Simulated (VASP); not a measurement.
# K2NaAsF6 (I4/m) in VASP: further runs

Runs on K2NaAsF6. Level: PBEsol. Tasks: single point.

Program: VASP 6.6.1. These are calculated values, not measurements. Logs are shortened: lines on timing, memory, paths and dates and some standing lists are left out, and cuts for length are marked.

### Step 1. The cell of the first run

The structure is tetragonal, space group I4/m (No. 87). The conventional cell has a = 6.036 Å, b = 6.036 Å, c = 8.537 Å, α = 90.00°, β = 90.00°, γ = 90.00°. K (site symmetry -4) has 12 F at 2.86 to 3.18 Å and 4 Na at 3.70 Å and 4 As at 3.70 Å within 3.8 Å. Na (site symmetry 4/m) has 6 F at 2.23 to 2.24 Å within 2.9 Å. Within 2.7 Å of As (site symmetry 4/m) lie 6 F at 2.04 to 2.06 Å. F (site symmetry 4) has 1 As at 2.04 Å and 1 Na at 2.23 Å within 2.7 Å. F (site symmetry m) has 1 As at 2.06 Å and 1 Na at 2.24 Å within 2.7 Å.

### Step 2. Single point, PBEsol (atoms displaced along a vibrational mode)

The input, INCAR:

```
ALGO     = Normal         # electronic algorithm
EDIFF    = 1E-6           # SCF threshold, eV
ENCUT    = 520            # plane-wave cutoff, eV
GGA      = PS             # functional
ISIF     = 2              # what is computed and relaxed
ISMEAR   = 0              # smearing method
LASPH    = T              # aspherical terms in the spheres
LCHARG   = F              # write CHGCAR
LREAL    = F              # projectors in reciprocal space
LWAVE    = F              # write WAVECAR
NBANDS   = 47             # bands
NELM     = 80             # most SCF steps
PREC     = Accurate       # precision mode
SIGMA    = 0.05           # smearing width, eV
```

The input, KPOINTS:

```
k-points
0
Gamma
  6 6 6
```

The input, POSCAR:

```
K2NaAsF6
1.0
    0.0000000000      4.2682902665      4.2682902665
    4.2682902665      0.0000000000      4.2682902665
    4.2682902665      4.2682902665      0.0000000000
K Na As F
2 1 1 6
Direct
    0.2500000000      0.2500000000      0.2500000000
    0.7500000000      0.7500000000      0.7500000000
    0.5000000000      0.5000000000      0.5000000000
    0.0000000000      0.0000000000      0.0000000000
    0.2393469686      0.2393469686      0.7606530314
    0.2659969837      0.7340030163      0.7873030465
    0.7606530314      0.7606530314      0.2393469686
    0.2126969535      0.7873030465      0.2659969837
    0.7873030465      0.2126969535      0.7340030163
    0.7340030163      0.2659969837      0.2126969535
```

Potentials or basis: VASP PAW PBE potentials, release 64 (K_sv, Na_pv, As, F).

Started as:

```
$ cat potpaw_PBE.64/K_sv/POTCAR potpaw_PBE.64/Na_pv/POTCAR potpaw_PBE.64/As/POTCAR potpaw_PBE.64/F/POTCAR > POTCAR
$ mpirun -np 1 vasp_std > vasp.out
```

OUTCAR:

```text
EDIFF = 1E-6
   ENCUT = 520
   GGA = PS
   ISIF = 2
   ISMEAR = 0
   LASPH = T
   LREAL = F
   NELM = 80
   PREC = Accurate

 ion  position               nearest neighbor table
   1  0.250  0.250  0.250-
   2  0.750  0.750  0.750-
   3  0.500  0.500  0.500-   5 2.23   7 2.23   6 2.24   8 2.24   9 2.24  10 2.24
   4  0.000  0.000  0.000-   5 2.04   7 2.04   6 2.06   8 2.06   9 2.06  10 2.06
   5  0.239  0.239  0.761-   4 2.04   3 2.23
   6  0.266  0.734  0.787-   4 2.06   3 2.24
   7  0.761  0.761  0.239-   4 2.04   3 2.23
   8  0.213  0.787  0.266-   4 2.06   3 2.24
   9  0.787  0.213  0.734-   4 2.06   3 2.24
  10  0.734  0.266  0.213-   4 2.06   3 2.24

  LATTYP: Found a face centered cubic cell.
 ALAT       =     8.5365805330

  Lattice vectors:

 A1 = (   0.0000000000,   4.2682902665,   4.2682902665)
 A2 = (   4.2682902665,   0.0000000000,   4.2682902665)
 A3 = (   4.2682902665,   4.2682902665,   0.0000000000)

Analysis of symmetry for initial positions (statically):
=====================================================================
 Subroutine PRICEL returns:
 Original cell was already a primitive cell.

 Routine SETGRP: Setting up the symmetry group for a
 face centered cubic supercell.

 Subroutine GETGRP returns: Found  8 space group operations
 (whereof  8 operations were pure point group operations)
 out of a pool of 48 trial point group operations.

The static configuration has the point symmetry C_4h.

Analysis of symmetry for dynamics (positions and initial velocities):
=====================================================================
 Subroutine PRICEL returns:
 Original cell was already a primitive cell.

 Routine SETGRP: Setting up the symmetry group for a
 face centered cubic supercell.

 Subroutine GETGRP returns: Found  8 space group operations
 (whereof  8 operations were pure point group operations)
 out of a pool of 48 trial point group operations.

The dynamic configuration has the point symmetry C_4h.

 Subroutine INISYM returns: Found  8 space group operations
 (whereof  8 operations are pure point group operations),
 and found     1 'primitive' translations

----------------------------------------------------------------------------------------

                                     Primitive cell

  volume of cell :     155.5220

  direct lattice vectors                    reciprocal lattice vectors
     0.000000000  4.268290267  4.268290267    -0.117142923  0.117142923  0.117142923
     4.268290267  0.000000000  4.268290267     0.117142923 -0.117142923  0.117142923
     4.268290267  4.268290267  0.000000000     0.117142923  0.117142923 -0.117142923

  length of vectors
     6.036273983  6.036273983  6.036273983     0.202897495  0.202897495  0.202897495

  position of ions in fractional coordinates (direct lattice)
     0.250000000  0.250000000  0.250000000
     0.750000000  0.750000000  0.750000000
     0.500000000  0.500000000  0.500000000
     0.000000000  0.000000000  0.000000000
     0.239346969  0.239346969  0.760653031
     0.265996984  0.734003016  0.787303046
     0.760653031  0.760653031  0.239346969
     0.212696954  0.787303046  0.265996984
     0.787303046  0.212696954  0.734003016
     0.734003016  0.265996984  0.212696954

  ion indices of the primitive-cell ions
   primitive index   ion index
                 1           1
                 2           2
                 3           3
                 4           4
                 5           5
                 6           6
                 7           7
                 8           8
                 9           9
                10          10

----------------------------------------------------------------------------------------

 KPOINTS: k-points

Automatic generation of k-mesh.
 Grid dimensions read from file:
 generate k-points for:    6    6    6

 Generating k-lattice:

  Cartesian coordinates                     Fractional coordinates (reciprocal lattice)
    -0.019523821  0.019523821  0.019523821     0.166666667  0.000000000  0.000000000
     0.019523821 -0.019523821  0.019523821     0.000000000  0.166666667  0.000000000
     0.019523821  0.019523821 -0.019523821     0.000000000  0.000000000  0.166666667

  Length of vectors
     0.033816249  0.033816249  0.033816249

  Shift w.r.t. Gamma in fractional coordinates (k-lattice)
     0.000000000  0.000000000  0.000000000

 Subroutine IBZKPT returns following result:
 ===========================================

 Found     36 irreducible k-points:

 Following reciprocal coordinates:
            Coordinates               Weight
  0.000000  0.000000  0.000000      1.000000
  0.166667  0.000000  0.000000      8.000000
  0.333333  0.000000  0.000000      8.000000
  0.500000  0.000000  0.000000      4.000000
  0.166667  0.166667  0.000000      2.000000
  0.000000  0.166667  0.166667      4.000000
[... 16 lines left out ...]
 -0.333333  0.333333  0.000000      4.000000
  0.000000 -0.333333  0.333333      8.000000
 [... further k-points ...]
   k-points           NKPTS =     36   k-points in BZ     NKDIM =     36   number of bands    NBANDS=     47
   number of dos      NEDOS =    301   number of ions     NIONS =     10
   total plane-waves  NPLWV = 110592
   dimension x,y,z NGX =    48 NGY =   48 NGZ =   48
   dimension x,y,z NGXF=    96 NGYF=   96 NGZF=   96
   ions per type =               2   1   1   6
   NGX,Y,Z   is equivalent  to a cutoff of  13.22, 13.22, 13.22 a.u.
   NGXF,Y,Z  is equivalent  to a cutoff of  26.44, 26.44, 26.44 a.u.
 SYSTEM =  unknown system
   PREC   = accura    normal or accurate (medium, high low for compatibility)
   ISTART =      0    job   : 0-new  1-cont  2-samecut
   ICHARG =      2    charge: 1-file 2-atom 10-const
   ISPIN  =      1    spin polarized calculation?
   LNONCOLLINEAR =      F non collinear calculations
   LSORBIT =      F    spin-orbit coupling
   LASPH  =      T    aspherical Exc in radial PAW
   ENCUT  =  520.0 eV  38.22 Ry    6.18 a.u.  11.22 11.22 11.22*2*pi/ulx,y,z
   NELM   =     80;   NELMIN=  2; NELMDL= -5     # of ELM steps
   EDIFF  = 0.1E-05   stopping-criterion for ELM
   LREAL  =      F    real-space projection
   EDIFFG = 0.1E-04   stopping-criterion for IOM
   NSW    =      0    number of steps for IOM
   IBRION =     -1    ionic relax: 0-MD 1-quasi-New 2-CG
   NFREE  =      0    steps in history (QN), initial steepest desc. (CG)
   ISIF   =      2    stress and relaxation
   ISYM   =      2    0-nonsym 1-usesym 2-fastsym
   POTIM  = 0.5000    time-step for ionic-motion
   TEBEG  =    0.0;   TEEND  =   0.0 temperature during run
   PSTRESS=    0.0 pullay stress
   NELECT =      72.0000    total number of electrons
   NUPDOWN=      -1.0000    fix difference up-down
   EMIN   =  10.00;   EMAX   =-10.00  energy-range for DOS
   EFERMI =   0.00;   METHOD = LEGACY
   ISMEAR =     0;   SIGMA  =   0.05  broadening in eV -4-tet -1-fermi 0-gaus
   EFERMI_NEDOS =   21; number of points for ismear=-14 and -15
   IALGO  =     38    algorithm
   IMIX   =      4    mixing-type and parameters
     AMIX     =   0.40;   BMIX     =  1.00
     AMIX_MAG =   1.60;   BMIX_MAG =  1.00
  volume/ion in A,a.u.               =      15.55       104.95
  Fermi-wavevector in a.u.,A,eV,Ry     =   1.266451  2.393245 21.822358  1.603898
  Thomas-Fermi vector in A             =   2.399651
   LORBIT       =      0    0 simple, 1 ext, 2 COOP (PROOUT), +10 PAW based schemes
   GGA     = PS    functional components
   LHFCALC =     F    Hartree Fock is set to
   AEXX    =    0.0000 exact exchange contribution
   IVDW    =     0    specifies the selected vdW correction
   LEPSILON=     F    determine dielectric tensor
   LRPA    =     F    only Hartree local field effects (RPA)
 non-spin polarized calculation
 Gauss-broadening in eV      SIGMA  =   0.05
  energy-cutoff  :      520.00
  volume of cell :      155.52
 maximum number of plane-waves:      4279
 NGX is ok and might be reduce to    48
   NGX = 23   NGY = 23   NGZ = 23

 number of electron      72.0000010 magnetization

 Free energy of the ion-electron system (eV)
  ---------------------------------------------------
  ext. energy  EPLUGINS =         0.00000000
  ---------------------------------------------------
  free energy    TOTEN  =       -45.82585850 eV

  energy without entropy =      -45.82585850  energy(sigma->0) =      -45.82585850

 E-fermi :   0.1371     XC(G=0):  -9.0764

 val. band max:       -0.0814877284   @ k =  -0.3333   0.5000   0.1667
 cond. band min:       4.4029522384   @ k =   0.5000   0.0000   0.0000
 fundamental gap:      4.4844399669
 Fermi energy:         0.1370686233

 k-point     1 :       0.0000    0.0000    0.0000
  band No.  band energies     occupation
      1     -28.2571      2.00000
      2     -28.2344      2.00000
      3     -22.3631      2.00000
      4     -22.0196      2.00000
      5     -21.9617      2.00000
      6     -21.9617      2.00000
[... 39 lines left out ...]
     46       9.2685      0.00000
     47       9.2700      0.00000

 k-point     2 :       0.1667    0.0000    0.0000
  band No.  band energies     occupation
      1     -28.2552      2.00000
      2     -28.2355      2.00000
      3     -22.3702      2.00000
      4     -22.0011      2.00000
      5     -21.9484      2.00000
      6     -21.9421      2.00000
[... 39 lines left out ...]
     46       9.3540      0.00000
     47       9.4474      0.00000

 k-point     3 :       0.3333    0.0000    0.0000
  band No.  band energies     occupation
      1     -28.2504      2.00000
      2     -28.2390      2.00000
      3     -22.3847      2.00000
      4     -21.9617      2.00000
      5     -21.9107      2.00000
      6     -21.8879      2.00000
[... 1039 lines left out ...]
     46       9.3671      0.00000
     47       9.5509      0.00000

 k-point    24 :       0.0000   -0.3333    0.3333
  band No.  band energies     occupation
      1     -28.2442      2.00000
      2     -28.2437      2.00000
      3     -22.3495      2.00000
      4     -21.9684      2.00000
      5     -21.9487      2.00000
      6     -21.9049      2.00000
[... 39 lines left out ...]
     46       9.3751      0.00000
     47       9.5216      0.00000

 [... further k-points ...]

------------------------ aborting loop because EDIFF is reached ----------------------------------------

  FORCE on cell =-STRESS in cart. coord.  units (eV):
  Direction    XX          YY          ZZ          XY          YZ          ZX
  --------------------------------------------------------------------------------------
  -------------------------------------------------------------------------------------
  Total       -0.5610883     -0.5610883     -0.1340068      0.0000000      0.0000000      0.0000000
  in kB       -5.7802946     -5.7802946     -1.3805292      0.0000001      0.0000000      0.0000000
  external PRESSURE =      -4.3137061 kB  Pullay stress =       0.0000000 kB

 VOLUME and BASIS-vectors are now :
 -----------------------------------------------------------------------------
  energy-cutoff  :      520.00
  volume of cell :      155.52
      direct lattice vectors                 reciprocal lattice vectors
     0.000000000  4.268290267  4.268290267    -0.117142923  0.117142923  0.117142923
     4.268290267  0.000000000  4.268290267     0.117142923 -0.117142923  0.117142923
     4.268290267  4.268290267  0.000000000     0.117142923  0.117142923 -0.117142923

 POSITION                                       TOTAL-FORCE (eV/Angst)
 -----------------------------------------------------------------------------------
      2.13415      2.13415      2.13415         0.000000     -0.000000     -0.000000
      6.40244      6.40244      6.40244        -0.000000     -0.000000     -0.000000
      4.26829      4.26829      4.26829         0.000000     -0.000000     -0.000000
      0.00000      0.00000      0.00000         0.000000     -0.000000     -0.000000
      4.26829      4.26829      2.04320         0.000000     -0.000000     -0.041156
      6.49338      4.49579      4.26829         0.098893      0.055684     -0.000000
      4.26829      4.26829      6.49338         0.000000     -0.000000      0.041156
      4.49579      2.04320      4.26829         0.055684     -0.098893     -0.000000
      4.04079      6.49338      4.26829        -0.055684      0.098893     -0.000000
      2.04320      4.04079      4.26829        -0.098893     -0.055684     -0.000000
 -----------------------------------------------------------------------------------
    total drift:                               -0.000000     -0.000000      0.000000

  FREE ENERGIE OF THE ION-ELECTRON SYSTEM (eV)
  ---------------------------------------------------
  free  energy   TOTEN  =       -45.8258584952 eV

  energy  without entropy=      -45.8258584952  energy(sigma->0) =      -45.82585850
```

Wall time 8 min (1 thread of Oxide Virtual Turin-like, shared host); peak memory 0.43 GiB.

Results:

| Item | Value |
| --- | --- |
| Free energy | -45.8259 eV |
| Pressure | -0.4 GPa |
| Largest force | 0.113 eV/Å |
| Band gap on the k mesh | 4.48 eV (least direct gap 4.57 eV) |

Forces on the atoms (eV/Å):
```
K    0.000  0.000  0.000
K    0.000  0.000  0.000
Na   0.000  0.000  0.000
As   0.000  0.000  0.000
F    0.000  0.000 -0.041
F    0.099  0.056  0.000
F    0.000  0.000  0.041
F    0.056 -0.099  0.000
F   -0.056  0.099  0.000
F   -0.099 -0.056  0.000
```

Caveat: the cell differs from its parent crystal (atoms displaced along a vibrational mode); the PAW data sets were made with another functional, which shifts forces and pressure a little. A k mesh can miss the band edges.

[end of part 1 of 2]
